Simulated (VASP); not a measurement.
A run of VASP 6.6.1 is set up as follows.

File INCAR:

```
SYSTEM = KAuF3
  PREC = Accurate
  ENCUT = 600
  EDIFF = 1E-6
  ISMEAR = 1
  SIGMA = 0.05
  LREAL = .False.
  LASPH = .True.
  NELM = 120
  ALGO = Normal
  ISIF = 2
  LWAVE = .False.
  LCHARG = .False.
  GGA = PS
  NBANDS = 28
  GGA_COMPAT = .False.
```

File KPOINTS:

```
Automatic mesh
0
Gamma
  5 5 5
  0 0 0
```

File POSCAR:

```
KAuF3
1.0
    4.4844000000      0.0000000000      0.0000000000
    0.0000000000      4.4844000000      0.0000000000
    0.0000000000      0.0000000000      4.4844000000
K Au F
1 1 3
Direct
    0.5000000000      0.5000000000      0.5000000000
    0.0000000000      0.0000000000      0.0000000000
    0.5000000000      0.0000000000      0.0000000000
    0.0000000000      0.0000000000      0.5000000000
    0.0000000000      0.5000000000      0.0000000000
```

Potentials or basis: VASP PAW PBE potentials, release 64 (K_sv, Au, F).

Run with:

```bash
$ cat potpaw_PBE.64/K_sv/POTCAR potpaw_PBE.64/Au/POTCAR potpaw_PBE.64/F/POTCAR > POTCAR
$ mpirun -np 1 vasp_std > vasp.out
```

Predict the pressure.

-3.6 GPa.

Estimate the band gap on the k mesh.

zero (an odd number of electrons rules out a gap without spin polarisation).

Caveat: the cell stands under tension; the PAW data sets were made with another functional, which shifts forces and pressure a little; spin-orbit coupling is left out, which moves the levels of the heavy elements; an odd number of electrons without spin polarisation forces a metal; a magnetic or distorted state may lie lower.

The PBEsol single point behind this (5 atoms in its input) took 13 s on one MPI rank of Intel Xeon 6975P-C (Granite Rapids). The host was shared with other jobs.
